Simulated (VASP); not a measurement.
# YSc (P-6m2) in VASP: further runs

YSc is run at these levels: PBEsol; tasks: single point.

Program: VASP 6.6.1. These are calculated values, not measurements. Logs are shortened: lines on timing, memory, paths and dates and some standing lists are left out, and cuts for length are marked.

## 1. The cell of the first run

Symmetry: P-6m2, No. 187, hexagonal system. The conventional cell has a = 3.606 Å, b = 3.606 Å, c = 5.536 Å, α = 90.00°, β = 90.00°, γ = 120.00°. Within 4.6 Å of Y (site symmetry -6m2) lie 6 Sc at 3.46 Å and 6 Y at 3.61 Å. Within 4.6 Å of Sc (site symmetry -6m2) lie 6 Y at 3.46 Å and 6 Sc at 3.61 Å.

## 2. Single point, PBEsol

Input file INCAR:

```
PREC = Accurate
ENCUT = 520
EDIFF = 1E-6
ISMEAR = -1
SIGMA = 0.1
LREAL = False
LASPH = True
NELM = 60
ALGO = Normal
ISIF = 2
LWAVE = False
LCHARG = False
GGA = PS
NBANDS = 18
```

Input file KPOINTS:

```
regular mesh
0
Gamma
  9 9 6
```

Input file POSCAR:

```
YSc
1.0
    3.6060573719      0.0000000000      0.0000000000
   -1.8030286860      3.1229371056      0.0000000000
    0.0000000000      0.0000000000      5.5359753888
Y Sc
1 1
Direct
    0.0000000000      0.0000000000      0.0000000000
    0.3333333333      0.6666666667      0.5000000000
```

Potentials or basis: VASP PAW PBE potentials, release 64 (Y_sv, Sc_sv).

Command:

```sh
$ cat potpaw_PBE.64/Y_sv/POTCAR potpaw_PBE.64/Sc_sv/POTCAR > POTCAR
$ mpirun -np 1 vasp_std > vasp.out
```

OUTCAR:

```text
PREC = Accurate
   ENCUT = 520
   EDIFF = 1E-6
   ISMEAR = -1
   LREAL = False
   LASPH = True
   NELM = 60
   ISIF = 2
   GGA = PS

 ion  position               nearest neighbor table
   1  0.000  0.000  0.000-   2 3.46   2 3.46   2 3.46   2 3.46   2 3.46   2 3.46
   2  0.333  0.667  0.500-   1 3.46   1 3.46   1 3.46   1 3.46   1 3.46   1 3.46

  LATTYP: Found a hexagonal cell.
 ALAT       =     3.6060573719
 C/A-ratio  =     1.5351878292

  Lattice vectors:

 A1 = (   3.6060573719,   0.0000000000,   0.0000000000)
 A2 = (  -1.8030286860,   3.1229371056,   0.0000000000)
 A3 = (   0.0000000000,   0.0000000000,   5.5359753888)

Analysis of symmetry for initial positions (statically):
=====================================================================
 Subroutine PRICEL returns:
 Original cell was already a primitive cell.

 Routine SETGRP: Setting up the symmetry group for a
 hexagonal supercell.

 Subroutine GETGRP returns: Found 12 space group operations
 (whereof 12 operations were pure point group operations)
 out of a pool of 24 trial point group operations.

The static configuration has the point symmetry D_3h.

Analysis of symmetry for dynamics (positions and initial velocities):
=====================================================================
 Subroutine PRICEL returns:
 Original cell was already a primitive cell.

 Routine SETGRP: Setting up the symmetry group for a
 hexagonal supercell.

 Subroutine GETGRP returns: Found 12 space group operations
 (whereof 12 operations were pure point group operations)
 out of a pool of 24 trial point group operations.

The dynamic configuration has the point symmetry D_3h.

 Subroutine INISYM returns: Found 12 space group operations
 (whereof 12 operations are pure point group operations),
 and found     1 'primitive' translations

----------------------------------------------------------------------------------------

                                     Primitive cell

  volume of cell :      62.3433

  direct lattice vectors                    reciprocal lattice vectors
     3.606057372  0.000000000  0.000000000     0.277311173  0.160105690  0.000000000
    -1.803028686  3.122937106  0.000000000     0.000000000  0.320211380  0.000000000
     0.000000000  0.000000000  5.535975389     0.000000000  0.000000000  0.180636641

  length of vectors
     3.606057372  3.606057211  5.535975389     0.320211366  0.320211380  0.180636641

  position of ions in fractional coordinates (direct lattice)
     0.000000000  0.000000000  0.000000000
     0.333333333  0.666666667  0.500000000

  ion indices of the primitive-cell ions
   primitive index   ion index
                 1           1
                 2           2

----------------------------------------------------------------------------------------

 KPOINTS: regular mesh

Automatic generation of k-mesh.
 Grid dimensions read from file:
 generate k-points for:    9    9    6

 Generating k-lattice:

  Cartesian coordinates                     Fractional coordinates (reciprocal lattice)
     0.030812353  0.017789521  0.000000000     0.111111111  0.000000000  0.000000000
     0.000000000  0.035579042  0.000000000     0.000000000  0.111111111  0.000000000
     0.000000000  0.000000000  0.030106107     0.000000000  0.000000000  0.166666667

  Length of vectors
     0.035579041  0.035579042  0.030106107

  Shift w.r.t. Gamma in fractional coordinates (k-lattice)
     0.000000000  0.000000000  0.000000000

 Subroutine IBZKPT returns following result:
 ===========================================

 Found     48 irreducible k-points:

 Following reciprocal coordinates:
            Coordinates               Weight
  0.000000  0.000000  0.000000      1.000000
  0.111111  0.000000  0.000000      6.000000
  0.222222  0.000000  0.000000      6.000000
  0.333333  0.000000  0.000000      6.000000
  0.444444  0.000000  0.000000      6.000000
  0.111111  0.111111  0.000000      6.000000
[... 16 lines left out ...]
  0.333333  0.222222  0.166667     24.000000
  0.333333  0.333333  0.166667      4.000000
 [... further k-points ...]
   k-points           NKPTS =     48   k-points in BZ     NKDIM =     48   number of bands    NBANDS=     18
   number of dos      NEDOS =    301   number of ions     NIONS =      2
   total plane-waves  NPLWV =  32928
   dimension x,y,z NGX =    28 NGY =   28 NGZ =   42
   dimension x,y,z NGXF=    56 NGYF=   56 NGZF=   84
   ions per type =               1   1
   NGX,Y,Z   is equivalent  to a cutoff of  12.91, 12.91, 12.61 a.u.
   NGXF,Y,Z  is equivalent  to a cutoff of  25.82, 25.82, 25.23 a.u.
 SYSTEM =  unknown system
   PREC   = accura    normal or accurate (medium, high low for compatibility)
   ISTART =      0    job   : 0-new  1-cont  2-samecut
   ICHARG =      2    charge: 1-file 2-atom 10-const
   ISPIN  =      1    spin polarized calculation?
   LNONCOLLINEAR =      F non collinear calculations
   LSORBIT =      F    spin-orbit coupling
   LASPH  =      T    aspherical Exc in radial PAW
   ENCUT  =  520.0 eV  38.22 Ry    6.18 a.u.   6.70  6.70 10.29*2*pi/ulx,y,z
   NELM   =     60;   NELMIN=  2; NELMDL= -5     # of ELM steps
   EDIFF  = 0.1E-05   stopping-criterion for ELM
   LREAL  =      F    real-space projection
   EDIFFG = 0.1E-04   stopping-criterion for IOM
   NSW    =      0    number of steps for IOM
   IBRION =     -1    ionic relax: 0-MD 1-quasi-New 2-CG
   NFREE  =      0    steps in history (QN), initial steepest desc. (CG)
   ISIF   =      2    stress and relaxation
   ISYM   =      2    0-nonsym 1-usesym 2-fastsym
   POTIM  = 0.5000    time-step for ionic-motion
   TEBEG  =    0.0;   TEEND  =   0.0 temperature during run
   PSTRESS=    0.0 pullay stress
   NELECT =      22.0000    total number of electrons
   NUPDOWN=      -1.0000    fix difference up-down
   EMIN   =  10.00;   EMAX   =-10.00  energy-range for DOS
   EFERMI =   0.00;   METHOD = LEGACY
   ISMEAR =    -1;   SIGMA  =   0.10  broadening in eV -4-tet -1-fermi 0-gaus
   EFERMI_NEDOS =   21; number of points for ismear=-14 and -15
   IALGO  =     38    algorithm
   IMIX   =      4    mixing-type and parameters
     AMIX     =   0.40;   BMIX     =  1.00
     AMIX_MAG =   1.60;   BMIX_MAG =  1.00
  volume/ion in A,a.u.               =      31.17       210.36
  Fermi-wavevector in a.u.,A,eV,Ry     =   1.156873  2.186173 18.209430  1.338355
  Thomas-Fermi vector in A             =   2.293489
   LORBIT       =      0    0 simple, 1 ext, 2 COOP (PROOUT), +10 PAW based schemes
   GGA     = PS    functional components
   LHFCALC =     F    Hartree Fock is set to
   AEXX    =    0.0000 exact exchange contribution
   IVDW    =     0    specifies the selected vdW correction
   LEPSILON=     F    determine dielectric tensor
   LRPA    =     F    only Hartree local field effects (RPA)
 non-spin polarized calculation
  energy-cutoff  :      520.00
  volume of cell :       62.34
 maximum number of plane-waves:      1701
 NGX is ok and might be reduce to    28
   NGX = 13   NGY = 13   NGZ = 21

 number of electron      22.0000000 magnetization

 Free energy of the ion-electron system (eV)
  ---------------------------------------------------
  ext. energy  EPLUGINS =         0.00000000
  ---------------------------------------------------
  free energy    TOTEN  =       -13.27192170 eV

  energy without entropy =      -13.14087958  energy(sigma->0) =      -13.20640064

 E-fermi :   2.7601     XC(G=0):  -9.4104

 val. band max:        2.7161482651   @ k =   0.2222   0.1111   0.3333
 cond. band min:       2.7625041407   @ k =   0.4444   0.1111   0.3333
 fundamental gap:      0.0463558756
 Fermi energy:         2.7600657896

 k-point     1 :       0.0000    0.0000    0.0000
  band No.  band energies     occupation
      1     -46.9214      2.00000
      2     -39.7622      2.00000
      3     -25.6327      2.00000
      4     -25.5530      2.00000
      5     -25.5530      2.00000
      6     -19.7827      2.00000
[... 10 lines left out ...]
     17       4.9353      0.00000
     18       4.9353      0.00000

 k-point     2 :       0.1111    0.0000    0.0000
  band No.  band energies     occupation
      1     -46.9201      2.00000
      2     -39.7575      2.00000
      3     -25.6305      2.00000
      4     -25.5657      2.00000
      5     -25.5561      2.00000
      6     -19.7765      2.00000
[... 10 lines left out ...]
     17       4.9494      0.00000
     18       5.1634      0.00000

 k-point     3 :       0.2222    0.0000    0.0000
  band No.  band energies     occupation
      1     -46.9169      2.00000
      2     -39.7456      2.00000
      3     -25.6250      2.00000
      4     -25.5977      2.00000
      5     -25.5639      2.00000
      6     -19.7607      2.00000
[... 10 lines left out ...]
     17       5.2986      0.00000
     18       5.8310      0.00000

 k-point     4 :       0.3333    0.0000    0.0000
  band No.  band energies     occupation
      1     -46.9133      2.00000
      2     -39.7321      2.00000
      3     -25.6339      2.00000
      4     -25.6188      2.00000
      5     -25.5728      2.00000
      6     -19.8658      2.00000
[... 375 lines left out ...]
      4     -25.6162      2.00000
      5     -25.5907      2.00000
      6     -19.8716      2.00000
[... 10 lines left out ...]
     17       5.8222      0.00000
     18       6.5745      0.00000

 k-point    23 :       0.3333    0.2222    0.1667
  band No.  band energies     occupation
      1     -46.9099      2.00000
      2     -39.7194      2.00000
      3     -25.6445      2.00000
      4     -25.6134      2.00000
      5     -25.6049      2.00000
      6     -19.9020      2.00000
[... 10 lines left out ...]
     17       6.0763      0.00000
     18       6.4505      0.00000

 k-point    24 :       0.3333    0.3333    0.1667
  band No.  band energies     occupation
      1     -46.9093      2.00000
      2     -39.7170      2.00000
      3     -25.6293      2.00000
      4     -25.6280      2.00000
      5     -25.6124      2.00000
      6     -19.8436      2.00000
[... 10 lines left out ...]
     17       6.1737      0.00000
     18       6.3933      0.00000

 [... further k-points ...]

------------------------ aborting loop because EDIFF is reached ----------------------------------------

  FORCE on cell =-STRESS in cart. coord.  units (eV):
  Direction    XX          YY          ZZ          XY          YZ          ZX
  --------------------------------------------------------------------------------------
  -------------------------------------------------------------------------------------
  Total       -1.9865640     -1.9865637     -1.7569560      0.0000000      0.0000000      0.0000000
  in kB      -51.0532175    -51.0532114    -45.1524644      0.0000000      0.0000000      0.0000000
  external PRESSURE =     -49.0862978 kB  Pullay stress =       0.0000000 kB

 VOLUME and BASIS-vectors are now :
 -----------------------------------------------------------------------------
  energy-cutoff  :      520.00
  volume of cell :       62.34
      direct lattice vectors                 reciprocal lattice vectors
     3.606057372  0.000000000  0.000000000     0.277311173  0.160105690  0.000000000
    -1.803028686  3.122937106  0.000000000     0.000000000  0.320211380  0.000000000
     0.000000000  0.000000000  5.535975389     0.000000000  0.000000000  0.180636641

 POSITION                                       TOTAL-FORCE (eV/Angst)
 -----------------------------------------------------------------------------------
      0.00000      0.00000      0.00000        -0.000000      0.000000      0.000000
     -0.00000      2.08196      2.76799         0.000000      0.000000      0.000000
 -----------------------------------------------------------------------------------
    total drift:                                0.000000      0.000000     -0.000000

  FREE ENERGIE OF THE ION-ELECTRON SYSTEM (eV)
  ---------------------------------------------------
  free  energy   TOTEN  =       -13.2719217034 eV

  energy  without entropy=      -13.1408795825  energy(sigma->0) =      -13.20640064
```

It took 70 s on 1 thread of Intel Xeon 8259CL, shared host; peak memory 0.23 GiB.

Results:

* Free energy: -13.2719 eV
* Pressure: -4.9 GPa
* Band gap on the k mesh: zero (bands 11 and 12 overlap by 1.35 eV)

Levels at points of the mesh, in eV from the Fermi level:
| k point | band 9 | band 10 | band 11 | band 12 | band 13 | band 14 |
| --- | --- | --- | --- | --- | --- | --- |
| (0.00, 0.00, 0.00) | -4.74 | -1.63 | 0.71 | 1.39 | 1.39 | 1.79 |
| (0.00, 0.00, 0.50) | -3.38 | -3.22 | 0.85 | 1.04 | 1.27 | 1.27 |

Caveat: the cell stands under tension; the PAW data sets were made with another functional, which shifts forces and pressure a little.

## 3. Single point, PBEsol

This run uses another cell than the first one, of 31.90 Å³/atom.

Input file INCAR:

```
SYSTEM = YSc
  PREC = Accurate
  ENCUT = 520
  EDIFF = 1E-6
  ISMEAR = -1
  SIGMA = 0.1
  LREAL = .FALSE.
  LASPH = .TRUE.
  NELM = 60
  ALGO = Normal
  ISIF = 2
  LWAVE = .FALSE.
  LCHARG = .FALSE.
  GGA = PS
  NBANDS = 18
```

Input file KPOINTS:

```
regular mesh
0
G
  9 9 6
  0 0 0
```

Input file POSCAR:

```
YSc
1.0
    3.6337973649      0.0000000000      0.0000000000
   -1.8168986825      3.1469606428      0.0000000000
    0.0000000000      0.0000000000      5.5785614884
Y Sc
1 1
Direct
    0.0000000000      0.0000000000      0.0000000000
    0.3333333333      0.6666666667      0.5000000000
```

Potentials or basis: VASP PAW PBE potentials, release 64 (Y_sv, Sc_sv).

Command:

```sh
$ cat potpaw_PBE.64/Y_sv/POTCAR potpaw_PBE.64/Sc_sv/POTCAR > POTCAR
$ mpirun -np 1 vasp_std > vasp.out
```

Run time: 72 s. Hardware: 1 thread of Intel Xeon 8259CL, shared host; peak memory 0.23 GiB.

Results (log left out):

| Item | Value |
| --- | --- |
| Free energy | -13.2247 eV |
| Pressure | -5.6 GPa |
| Band gap on the k mesh | zero (bands 11 and 12 overlap by 1.30 eV) |

Stress tensor (GPa, compression positive):
```
-5.77  0.00  0.00
 0.00 -5.77  0.00
 0.00  0.00 -5.21
```

Levels at points of the mesh, in eV from the Fermi level:
```tsv
k point	band 8	band 9	band 10	band 11	band 12	band 13	band 14	band 15
(0.00, 0.00, 0.00)	-22.39	-4.70	-1.60	0.66	1.36	1.36	1.75	1.93
(0.00, 0.00, 0.50)	-22.39	-3.37	-3.20	0.84	1.03	1.25	1.25	1.42
```

Caveat: the cell stands under tension; the PAW data sets were made with another functional, which shifts forces and pressure a little.
